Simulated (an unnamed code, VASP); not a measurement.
# Cross-check of MgO between VASP and the unnamed code

Aim: how closely do two programs agree when they are given the same cell, functional and k mesh? The cell is taken from a series of VASP runs on this material, whose earlier steps may have relaxed, scaled or displaced it; both programs get it as it stands.

Program: the unnamed code. Level of theory: plane waves, with VASP 6.6.1 beside it; zone-centre phonons at PBEsol. Results are calculated unless marked as measured.

## (1) The starting structure

The structure is hexagonal, space group P-6m2 (No. 187). Conventional cell: a = 2.938 Å, b = 2.938 Å, c = 2.680 Å, α = 90.00°, β = 90.00°, γ = 120.00°. Nearest to Mg lie 6 O at 2.16 Å. O has 6 Mg at 2.16 Å nearest. Farther neighbours and most contacts between anions are not listed.

## (2) the unnamed code: zone-centre phonons, PBEsol

The unnamed code runs on its default PAW (the set named soft_2) files.

Second derivatives magnify differences that forces hide, and they need a tight electronic threshold.

The input, input.yaml:

```yaml
crystal:
  lattice:
    - [2.938020952, 0.0, 0.0]
    - [-1.469010476, 2.544400781, 0.0]
    - [0.0, 0.0, 2.67968]
  atoms:
    - { symbol: Mg, position: [0.0, 0.0, 0.0] }
    - { symbol: O, position: [0.333333333, 0.666666667, 0.5] }
hamiltonian:
  xc: pbesol
  pseudopotentials: { kind: paw }
kpoints:
  mp_grid: { grid: [16, 16, 14] }
scf:
  occupations: { method: fixed }
phonons:
  method: dfpt
  qpoints: [[0, 0, 0]]
  dielectric: true
  rigid_motions: translations
```

Started as:

```console
dft run input.yaml --threads 4 --pin off --max-ram 9216MiB --backend cpu --events-out ev --progress --plain --runs-dir out
```

Numbers of over 12 decimals in the logs are rounded to 6 here.

What it wrote:

```text
Engine: dft, aarch64-unknown-linux-gnu
Pseudopotentials: kind: paw
Pseudopotential: Mg, paw, valence charge 10, recommended cutoff 420 eV (normal), Mg.paw
Pseudopotential: O, paw, valence charge 6, recommended cutoff 420 eV (normal), O.paw
Functional definition: PBEsol
  exchange = pbesol_x
  correlation = pbesol_c
Crystal: 2 atoms, lattice volume = 20.032 Å³
Basis set: ecut = 420 eV, 393 PW (Γ), exchange–correlation on 40×40×36 points (8 copies of the dense FFT grid, shifted against one another)
Bands: 12, of which v1, the nominal top of the filled ones, is band 8 counted from 1 (7 counted from 0)
Symmetry: 12 space group operations
k-points: 962 of 3584 (irreducible under 2 space group operations, time reversal used)
Non-local potential: Mg, projectors of the file, l = 0: 3, l = 1: 2, l = 2: 1
Non-local potential: O, projectors of the file, l = 0: 2, l = 1: 2, l = 2: 1
PAW form: soft (Blöchl's): semilocal exchange-correlation on the pseudo side does not see the compensation charge
PAW frozen core: Mg, regenerated for the run's functional, and the local potential with it (the file was generated under x = pbe(κ = 0.804, μ = 0.219515), c = pbe(β = 0.066725))
PAW frozen core: O, regenerated for the run's functional, and the local potential with it (the file was generated under x = pbe(κ = 0.804, μ = 0.219515), c = pbe(β = 0.066725))
PAW one-centre angular grid: Mg, 110 points (default); XC on 64 Gauss nodes
PAW one-centre angular grid: O, 110 points (default); XC on 64 Gauss nodes
Initial density: superposition of atomic densities (neutral atoms: chi_scale 0, normalization atom), corrected by the library's trained network
Initial wavefunctions: pseudopotential atomic-orbital guess
Functional: x = pbesol(κ = 0.804, μ = 0.123457), c = pbesol(β = 0.046)
SCF iter   1: F=—  HF=-2475.192621 eV  |F-HF|=—  |Δ(HF+E_count)|=         —  Δρ=1.55e-2  dr2=4.09e-2  ethr=1.77e-3  ⟨swp⟩=4.3  Hψ=60772  notcnv=0  defer=1613
preconditioner: auto → none  [insulator: Δε(μ)=2.755 eV  Ē_g=17.398 eV  n_scr=8 (ndim 8)  ℏωp=23.5 eV  f_vac=0.000  ε∞_Penn≈2.8]
SCF iter   2: F=—  HF=-2475.183900 eV  |F-HF|=—  |Δ(HF+E_count)|=   8.72e-3  Δρ=8.53e-3  dr2=9.97e-3  ethr=2.56e-4  ⟨swp⟩=2.2  Hψ=23766  notcnv=0  defer=1924
SCF iter   3: F=—  HF=-2475.180939 eV  |F-HF|=—  |Δ(HF+E_count)|=   2.96e-3  Δρ=9.01e-4  dr2=7.32e-5  ethr=6.23e-5  ⟨swp⟩=2.0  Hψ=16103  notcnv=0  defer=1924
SCF iter   4: F=—  HF=-2475.180946 eV  |F-HF|=—  |Δ(HF+E_count)|=   7.80e-6  Δρ=1.55e-4  dr2=1.75e-6  ethr=4.57e-7  ⟨swp⟩=2.0  Hψ=18976  notcnv=0  defer=1356
SCF iter   5: F=—  HF=-2475.180948 eV  |F-HF|=—  |Δ(HF+E_count)|=   1.48e-6  Δρ=2.06e-5  dr2=3.83e-8  ethr=1.09e-8  ⟨swp⟩=2.7  Hψ=17834  notcnv=0  defer=11
SCF iter   6: F=—  HF=-2475.180948 eV  |F-HF|=—  |Δ(HF+E_count)|=   2.14e-8  Δρ=3.10e-6  dr2=6.07e-10  ethr=2.39e-10  ⟨swp⟩=2.0  Hψ=19240  notcnv=0  defer=11
SCF iter   7: F=-2475.180948 eV  HF=-2475.180948 eV  |F-HF|=4.55e-13  |Δ(HF+E_count)|=   1.15e-9  Δρ=1.03e-7  dr2=6.60e-13  ethr=1.00e-12  ⟨swp⟩=7.7  Hψ=62915  notcnv=0
SCF 1 converged in 7 iterations: F = -2475.180948 eV  dr2 = 6.60e-13
  greatest PAW one-centre occupation: 1.000 electrons in one spin orbital (limit 2), on the Mg atom at site 0 (counted from 0), in its partial waves of l = 0
NSCF: frozen V_eff on 2 k-points
DFPT response loops at Γ: preconditioner auto → none (the input reference at scf.mixing.eps_inf says where Resta's filter doesn't serve); β = 0.50; Broyden in place of MSR1
── the response to a field inside a basis, on 16×16×14 k-points: an SCF that follows is theirs, and a resumed run solves both again ──
Bands: 9, of which v1, the nominal top of the filled ones, is band 8 counted from 1 (7 counted from 0)
k-points: 504 of 3584 (irreducible under 4 space group operations, time reversal used)
Initial density: handed on by an earlier stage of this run
Initial wavefunctions: pseudopotential atomic-orbital guess (no wavefunctions were taken with the density)
Eigensolver: Dense (504 Hₖ)
SCF iter   1: F=—  HF=-2475.184432 eV  |F-HF|=—  |Δ(HF+E_count)|=         —  Δρ=7.84e-4  dr2=1.76e-5  ethr=1.00e-1
preconditioner: auto → none  [insulator: Δε(μ)=3.145 eV  Ē_g=12.357 eV  n_scr=8 (ndim 8)  ℏωp=23.5 eV  f_vac=0.000  ε∞_Penn≈4.6]
SCF iter   2: F=—  HF=-2475.184441 eV  |F-HF|=—  |Δ(HF+E_count)|=   8.57e-6  Δρ=3.62e-4  dr2=6.44e-6  ethr=1.10e-7
SCF iter   3: F=—  HF=-2475.184444 eV  |F-HF|=—  |Δ(HF+E_count)|=   3.05e-6  Δρ=1.75e-4  dr2=1.38e-6  ethr=4.02e-8
SCF iter   4: F=-2475.184444 eV  HF=-2475.184444 eV  |F-HF|=7.67e-9  |Δ(HF+E_count)|=   5.16e-7  Δρ=1.26e-5  dr2=8.75e-9  ethr=8.64e-9
SCF 1 converged in 4 iterations: F = -2475.184444 eV  dr2 = 8.75e-9
DFPT response loops at Γ: mixed as the last ones told, above
SCF converged after 7 iterations
Free energy (F): -2475.180948 eV
Harris-Foulkes:  -2475.180948 eV  (|F-HF|=4.55e-13)
Internal energy: -2475.180948 eV  (E = F + TS)
E sigma→0 (E₀):  -2475.180948 eV
Fermi energy:    7.796692 eV
--- Per-component energies (eV) ---
  E_band       = -305.823425
  E_kinetic    = 253.499095
  E_local      = -1658.189716  (includes V_loc(G=0)·N_el)
  E_nonlocal   = 143.775688
  E_hartree    = 574.932827
  E_xc         = -103.392508
  E_vxc        = -133.194081  (∫ρ·V_xc dr)
  E_paw        = -433.127073  (= ΣΔE_a)
  E_vpaw       = -61.582486  (= ΣTr[D̂ρ^β])
  E_aug_tail   = 0.002428  (compensation charges beyond the density's cutoff)
  E_ewald      = -1252.775838
  E_core_change = 0.094150  (= ΣΔE_core)
  E_smearing   = -0.000000  (= −TS)
  E_closure    = -0.000000  (closes the sum)
  Σ components = -2475.180948   (vs F -2475.180948, Δ=0.00e0)
--- Band table (eV; the first three rows and the last of 962) ---
  k-point 0: bands = [... 4 lower, -9.5659, 7.1934, 7.1934, 7.3945, 10.7219, 19.5256, 23.2706, 23.2706]
  k-point 1: bands = [... 4 lower, -9.5182, 6.9677, 7.2170, 7.2170, 11.0578, 19.5833, 23.3366, 23.3366]
  k-point 2: bands = [... 4 lower, -9.3810, 6.0259, 7.2841, 7.2841, 11.7730, 19.6533, 23.5329, 23.5329]
  k-point 961: bands = [... 4 lower, -7.7432, 4.0275, 4.9662, 6.1756, 14.0486, 19.3641, 20.5705, 21.8484]
--- Phonons (Γ-DFPT): 4 representative perturbations + reference, on 962 of 3584 k-points (Σ response iterations 14) ---
  k mesh reduced under 2 symmetry operations, with k and −k counted as one. Each operation leaves every solved perturbation unchanged. A smaller set is not considered because the run solves the response to a homogeneous field
  ASR residual: 5.461e-5 → 0.000e0 eV/Å²; symmetrization residual: 2.928e-6 eV/Å²
  ASR residual per site (eV/Å²): 1.33e-5 5.46e-5
  Γ frequencies (cm⁻¹): 0.00 0.00 0.00 304.87 304.87 306.88
  ε∞ (high-frequency dielectric tensor):
        3.493002     0.000000     0.000000
       -0.000000     3.493002     0.000000
        0.000000     0.000000     3.574872
  ε⁰ (static dielectric tensor: ions relaxed, cell fixed):
       14.358171     0.000000     0.000000
        0.000000    14.358171     0.000000
        0.000000     0.000000    15.666103
  ε⁰ − ε∞ (ionic part):
       10.865169     0.000000     0.000000
        0.000000    10.865169     0.000000
        0.000000     0.000000    12.091231
  softest optical mode at Γ: 304.87 cm⁻¹; the repairs (sum rule, projections) moved no ω² at Γ by more than (1.11 cm⁻¹)²
  Born effective charges Z* (e; rows j = field, columns β = displacement):
    site 0:
         1.99161    0.00000    0.00000
         0.00000    1.99161    0.00000
         0.00000    0.00000    2.11484
    site 1:
        -1.99161   -0.00000    0.00000
        -0.00000   -1.99161    0.00000
         0.00000    0.00000   -2.11484
  Z* charge neutrality: 1.203e-3 e pre-enforcement
  solved inside a basis spanned on kpoints, on 16×16×14 k-points, its susceptibility summed on 20×20×18: ε∞ is read to err by 8.4e-3, Z* by 1.2e-2 e (field_mesh: kpoints solves on kpoints); Z* is corrected for what the basis lacks
  optical modes at Γ without the LO–TO term, one row a degenerate level:
      ω (cm⁻¹)  modes    IR ((D/Å)²/amu)
        304.87      2            18.9698
        306.88      1            10.6949
  optical modes at Γ + LO–TO along q̂ = [1.0000, 0.0000, 0.0000]:
      ω (cm⁻¹)  modes    IR ((D/Å)²/amu)
        304.87      1             9.4849
        306.88      1            10.6949
        618.11      1             9.4849
  optical modes at Γ + LO–TO along q̂ = [0.0000, 1.0000, 0.0000]:
      ω (cm⁻¹)  modes    IR ((D/Å)²/amu)
        304.87      1             9.4849
        306.88      1            10.6949
        618.11      1             9.4849
  optical modes at Γ + LO–TO along q̂ = [0.0000, 0.0000, 1.0000]:
      ω (cm⁻¹)  modes    IR ((D/Å)²/amu)
        304.87      2            18.9698
        642.42      1            10.6949
--- Phonons (arbitrary-q DFPT): 1 explicit q-point ---
  q = [0, 0, 0] (of the zone-centre solve; hermiticity 1.75e-6, symmetrization 1.22e-7): -0.00 0.00 0.00 304.87 304.87 306.88
  sum rule: each row above includes the acoustic sum rule's correction from the zone centre's row sums; it moved no ω² by more than (0.96 cm⁻¹)²
```

The job ended after 59 s (4 threads of Arm Neoverse V1, shared host; peak memory 1.4 GiB).

(Continued in part 2 of 3.)

[Lines on the potential files, build, host, timing and source positions are cut from VASP's logs without a mark.]

[Logs are printed without paths, hosts, clocks, repeated set-up lines and the standing remarks that a program may print on its own settings, such as how far it seeks lower states.]

[Hosts, paths, dates, database ids (printed as entryN), source tags and the programs' standing remarks are cut or masked in the printed files.]
